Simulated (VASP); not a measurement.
# OsRu (P-6m2) in VASP: single point with PBEsol

Aim: the single point of OsRu with PBEsol.

Everything below comes from runs of VASP 6.6.1. Logs are shortened: lines on timing, memory, paths and dates and some standing lists are left out, and cuts for length are marked.

### 1 The structure

Symmetry: P-6m2, No. 187, hexagonal system. The conventional cell has a = 2.727 Å, b = 2.727 Å, c = 4.300 Å, α = 90.00°, β = 90.00°, γ = 120.00°. Ru (site symmetry -6m2) is surrounded by 6 Os at 2.66 Å and 6 Ru at 2.73 Å. Os (site symmetry -6m2) has 6 Ru at 2.66 Å and 6 Os at 2.73 Å as nearest neighbours.

The cell comes from a database or a generator and needn't be the stable form of this composition.

### 2 Single point, PBEsol

Input file INCAR:

```
PREC = Accurate
ENCUT = 520
EDIFF = 1E-7
ISMEAR = 0
SIGMA = 0.15
LREAL = F
LASPH = T
NELM = 60
ALGO = Fast
ISIF = 2
LWAVE = F
LCHARG = F
GGA = PS
NBANDS = 18
```

Input file KPOINTS:

```
regular mesh
0
Gamma
  24 24 12
```

Input file POSCAR:

```
OsRu
1.0
    2.7270104592      0.0000000000      0.0000000000
   -1.3635052296      2.3616603341      0.0000000000
    0.0000000000      0.0000000000      4.3003200600
Ru Os
1 1
Direct
    0.3333333333      0.6666666667      0.0000000000
    0.6666666667      0.3333333333      0.5000000000
```

Potentials or basis: VASP PAW PBE potentials, release 64 (Ru_pv, Os).

Command:

```bash
$ cat potpaw_PBE.64/Ru_pv/POTCAR potpaw_PBE.64/Os/POTCAR > POTCAR
$ mpirun -np 1 vasp_std > vasp.out
```

OUTCAR:

```text
PREC = Accurate
   ENCUT = 520
   EDIFF = 1E-7
   ISMEAR = 0
   LREAL = F
   LASPH = T
   NELM = 60
   ISIF = 2
   GGA = PS

 ion  position               nearest neighbor table
   1  0.333  0.667  0.000-   2 2.66   2 2.66   2 2.66   2 2.66   2 2.66   2 2.66
   2  0.667  0.333  0.500-   1 2.66   1 2.66   1 2.66   1 2.66   1 2.66   1 2.66

  LATTYP: Found a hexagonal cell.
 ALAT       =     2.7270104592
 C/A-ratio  =     1.5769356680

  Lattice vectors:

 A1 = (   2.7270104592,   0.0000000000,   0.0000000000)
 A2 = (  -1.3635052296,   2.3616603341,   0.0000000000)
 A3 = (   0.0000000000,   0.0000000000,   4.3003200600)

Analysis of symmetry for initial positions (statically):
=====================================================================
 Subroutine PRICEL returns:
 Original cell was already a primitive cell.

 Routine SETGRP: Setting up the symmetry group for a
 hexagonal supercell.

 Subroutine GETGRP returns: Found 12 space group operations
 (whereof 12 operations were pure point group operations)
 out of a pool of 24 trial point group operations.

The static configuration has the point symmetry D_3h.

Analysis of symmetry for dynamics (positions and initial velocities):
=====================================================================
 Subroutine PRICEL returns:
 Original cell was already a primitive cell.

 Routine SETGRP: Setting up the symmetry group for a
 hexagonal supercell.

 Subroutine GETGRP returns: Found 12 space group operations
 (whereof 12 operations were pure point group operations)
 out of a pool of 24 trial point group operations.

The dynamic configuration has the point symmetry D_3h.

 Subroutine INISYM returns: Found 12 space group operations
 (whereof 12 operations are pure point group operations),
 and found     1 'primitive' translations

----------------------------------------------------------------------------------------

                                     Primitive cell

  volume of cell :      27.6952

  direct lattice vectors                    reciprocal lattice vectors
     2.727010459  0.000000000  0.000000000     0.366701931  0.211715458  0.000000000
    -1.363505230  2.361660334  0.000000000     0.000000000  0.423430917  0.000000000
     0.000000000  0.000000000  4.300320060     0.000000000  0.000000000  0.232540831

  length of vectors
     2.727010459  2.727010459  4.300320060     0.423430917  0.423430917  0.232540831

  position of ions in fractional coordinates (direct lattice)
     0.333333333  0.666666667  0.000000000
     0.666666667  0.333333333  0.500000000

  ion indices of the primitive-cell ions
   primitive index   ion index
                 1           1
                 2           2

----------------------------------------------------------------------------------------

 KPOINTS: regular mesh

Automatic generation of k-mesh.
 Grid dimensions read from file:
 generate k-points for:   24   24   12

 Generating k-lattice:

  Cartesian coordinates                     Fractional coordinates (reciprocal lattice)
     0.015279247  0.008821477  0.000000000     0.041666667  0.000000000  0.000000000
     0.000000000  0.017642955  0.000000000     0.000000000  0.041666667  0.000000000
     0.000000000  0.000000000  0.019378403     0.000000000  0.000000000  0.083333333

  Length of vectors
     0.017642955  0.017642955  0.019378403

  Shift w.r.t. Gamma in fractional coordinates (k-lattice)
     0.000000000  0.000000000  0.000000000

 Subroutine IBZKPT returns following result:
 ===========================================

 Found    427 irreducible k-points:

 Following reciprocal coordinates:
            Coordinates               Weight
  0.000000  0.000000  0.000000      1.000000
  0.041667  0.000000  0.000000      6.000000
  0.083333  0.000000  0.000000      6.000000
  0.125000  0.000000  0.000000      6.000000
  0.166667  0.000000  0.000000      6.000000
  0.208333  0.000000  0.000000      6.000000
[... 16 lines left out ...]
  0.416667  0.041667  0.000000     12.000000
  0.458333  0.041667  0.000000     12.000000
 [... further k-points ...]
   k-points           NKPTS =    427   k-points in BZ     NKDIM =    427   number of bands    NBANDS=     18
   number of dos      NEDOS =    301   number of ions     NIONS =      2
   total plane-waves  NPLWV =  12800
   dimension x,y,z NGX =    20 NGY =   20 NGZ =   32
   dimension x,y,z NGXF=    40 NGYF=   40 NGZF=   64
   ions per type =               1   1
   NGX,Y,Z   is equivalent  to a cutoff of  12.19, 12.19, 12.37 a.u.
   NGXF,Y,Z  is equivalent  to a cutoff of  24.39, 24.39, 24.74 a.u.
 SYSTEM =  unknown system
   PREC   = accura    normal or accurate (medium, high low for compatibility)
   ISTART =      0    job   : 0-new  1-cont  2-samecut
   ICHARG =      2    charge: 1-file 2-atom 10-const
   ISPIN  =      1    spin polarized calculation?
   LNONCOLLINEAR =      F non collinear calculations
   LSORBIT =      F    spin-orbit coupling
   LASPH  =      T    aspherical Exc in radial PAW
   ENCUT  =  520.0 eV  38.22 Ry    6.18 a.u.   5.07  5.07  8.00*2*pi/ulx,y,z
   NELM   =     60;   NELMIN=  2; NELMDL= -5     # of ELM steps
   EDIFF  = 0.1E-06   stopping-criterion for ELM
   LREAL  =      F    real-space projection
   EDIFFG = 0.1E-05   stopping-criterion for IOM
   NSW    =      0    number of steps for IOM
   IBRION =     -1    ionic relax: 0-MD 1-quasi-New 2-CG
   NFREE  =      0    steps in history (QN), initial steepest desc. (CG)
   ISIF   =      2    stress and relaxation
   ISYM   =      2    0-nonsym 1-usesym 2-fastsym
   POTIM  = 0.5000    time-step for ionic-motion
   TEBEG  =    0.0;   TEEND  =   0.0 temperature during run
   PSTRESS=    0.0 pullay stress
   NELECT =      22.0000    total number of electrons
   NUPDOWN=      -1.0000    fix difference up-down
   EMIN   =  10.00;   EMAX   =-10.00  energy-range for DOS
   EFERMI =   0.00;   METHOD = LEGACY
   ISMEAR =     0;   SIGMA  =   0.15  broadening in eV -4-tet -1-fermi 0-gaus
   EFERMI_NEDOS =   21; number of points for ismear=-14 and -15
   IALGO  =     68    algorithm
   IMIX   =      4    mixing-type and parameters
     AMIX     =   0.40;   BMIX     =  1.00
     AMIX_MAG =   1.60;   BMIX_MAG =  1.00
  volume/ion in A,a.u.               =      13.85        93.45
  Fermi-wavevector in a.u.,A,eV,Ry     =   1.516168  2.865142 31.276611  2.298766
  Thomas-Fermi vector in A             =   2.625594
   LORBIT       =      0    0 simple, 1 ext, 2 COOP (PROOUT), +10 PAW based schemes
   GGA     = PS    functional components
   LHFCALC =     F    Hartree Fock is set to
   AEXX    =    0.0000 exact exchange contribution
   IVDW    =     0    specifies the selected vdW correction
   LEPSILON=     F    determine dielectric tensor
   LRPA    =     F    only Hartree local field effects (RPA)
 non-spin polarized calculation
 RMM-DIIS sequential band-by-band and
 Gauss-broadening in eV      SIGMA  =   0.15
  energy-cutoff  :      520.00
  volume of cell :       27.70
 maximum number of plane-waves:       762
   NGX = 11   NGY = 11   NGZ = 15

 number of electron      22.0000006 magnetization

 Free energy of the ion-electron system (eV)
  ---------------------------------------------------
  ext. energy  EPLUGINS =         0.00000000
  ---------------------------------------------------
  free energy    TOTEN  =       -22.43043994 eV

  energy without entropy =      -22.41448463  energy(sigma->0) =      -22.42246228

 E-fermi :  10.9020     XC(G=0): -14.1901

 val. band max:       10.8989072803   @ k =   0.2917   0.0833   0.0833
 cond. band min:      10.9122927477   @ k =   0.3750   0.0417   0.3333
 fundamental gap:      0.0133854673
 Fermi energy:        10.9020380162

 k-point     1 :       0.0000    0.0000    0.0000
  band No.  band energies     occupation
      1     -32.2426      2.00000
      2     -31.7782      2.00000
      3     -31.7782      2.00000
      4       1.1252      2.00000
      5       4.0960      2.00000
      6       8.0606      2.00000
[... 10 lines left out ...]
     17      21.1249      0.00000
     18      25.3633      0.00000

 k-point     2 :       0.0417    0.0000    0.0000
  band No.  band energies     occupation
      1     -32.2412      2.00000
      2     -31.7904      2.00000
      3     -31.7810      2.00000
      4       1.1955      2.00000
      5       4.1496      2.00000
      6       7.8918      2.00000
[... 10 lines left out ...]
     17      21.1247      0.00000
     18      25.4970      0.00000

 k-point     3 :       0.0833    0.0000    0.0000
  band No.  band energies     occupation
      1     -32.2371      2.00000
      2     -31.8261      2.00000
      3     -31.7893      2.00000
      4       1.4029      2.00000
      5       4.3038      2.00000
      6       7.6144      2.00000
[... 10 lines left out ...]
     17      21.1238      0.00000
     18      25.8735      0.00000

 k-point     4 :       0.1250    0.0000    0.0000
  band No.  band energies     occupation
      1     -32.2306      2.00000
      2     -31.8826      2.00000
      3     -31.8025      2.00000
      4       1.7359      2.00000
      5       4.5364      2.00000
      6       7.3168      2.00000
[... 375 lines left out ...]
      4       4.1254      2.00000
      5       4.9541      2.00000
      6       5.2500      2.00000
[... 10 lines left out ...]
     17      21.6860      0.00000
     18      23.9926      0.00000

 k-point    23 :       0.4167    0.0417    0.0000
  band No.  band energies     occupation
      1     -32.4401      2.00000
      2     -32.1624      2.00000
      3     -31.9435      2.00000
      4       4.0830      2.00000
      5       4.9593      2.00000
      6       5.0469      2.00000
[... 10 lines left out ...]
     17      22.3093      0.00000
     18      23.3331      0.00000

 k-point    24 :       0.4583    0.0417    0.0000
  band No.  band energies     occupation
      1     -32.4622      2.00000
      2     -32.1596      2.00000
      3     -31.9492      2.00000
      4       4.0479      2.00000
      5       4.9447      2.00000
      6       4.9607      2.00000
[... 10 lines left out ...]
     17      22.6489      0.00000
     18      22.9671      0.00000

 [... further k-points ...]

------------------------ aborting loop because EDIFF is reached ----------------------------------------

  FORCE on cell =-STRESS in cart. coord.  units (eV):
  Direction    XX          YY          ZZ          XY          YZ          ZX
  --------------------------------------------------------------------------------------
  -------------------------------------------------------------------------------------
  Total       -1.1394197     -1.1394197     -0.9889077      0.0000000     -0.0000000      0.0000000
  in kB      -65.9157617    -65.9157617    -57.2086026      0.0000000     -0.0000000      0.0000000
  external PRESSURE =     -63.0133754 kB  Pullay stress =       0.0000000 kB

 VOLUME and BASIS-vectors are now :
 -----------------------------------------------------------------------------
  energy-cutoff  :      520.00
  volume of cell :       27.70
      direct lattice vectors                 reciprocal lattice vectors
     2.727010459  0.000000000  0.000000000     0.366701931  0.211715458  0.000000000
    -1.363505230  2.361660334  0.000000000     0.000000000  0.423430917  0.000000000
     0.000000000  0.000000000  4.300320060     0.000000000  0.000000000  0.232540831

 POSITION                                       TOTAL-FORCE (eV/Angst)
 -----------------------------------------------------------------------------------
     -0.00000      1.57444      0.00000         0.000000      0.000000      0.000000
      1.36351      0.78722      2.15016        -0.000000      0.000000      0.000000
 -----------------------------------------------------------------------------------
    total drift:                               -0.000000      0.000000     -0.000000

  FREE ENERGIE OF THE ION-ELECTRON SYSTEM (eV)
  ---------------------------------------------------
  free  energy   TOTEN  =       -22.4304399399 eV

  energy  without entropy=      -22.4144846294  energy(sigma->0) =      -22.42246228
```

It took 83 s on 1 thread of Intel Xeon 6975P-C (Granite Rapids), shared host; peak memory 0.32 GiB.

What came out:

```
Free energy            : -22.4304 eV
Pressure               : -6.3 GPa
Band gap on the k mesh : none (metal or under the smearing width)
```

Levels at points of the mesh, in eV from the Fermi level:
| k point | band 9 | band 10 | band 11 | band 12 | band 13 | band 14 |
| --- | --- | --- | --- | --- | --- | --- |
| (0.00, 0.00, 0.00) | -2.05 | -2.05 | -1.51 | -1.51 | 0.63 | 1.45 |
| (0.50, 0.00, 0.00) | -2.30 | -1.68 | 1.39 | 2.29 | 2.51 | 4.01 |
| (0.00, 0.00, 0.50) | -3.09 | -2.90 | -2.90 | 0.45 | 0.45 | 0.97 |
| (0.50, 0.00, 0.50) | -1.00 | 0.14 | 0.15 | 1.51 | 2.50 | 3.20 |

Caveat: the PAW data sets were made with another functional, which shifts forces and pressure a little. Spin-orbit coupling is left out, which matters for the levels of Os.
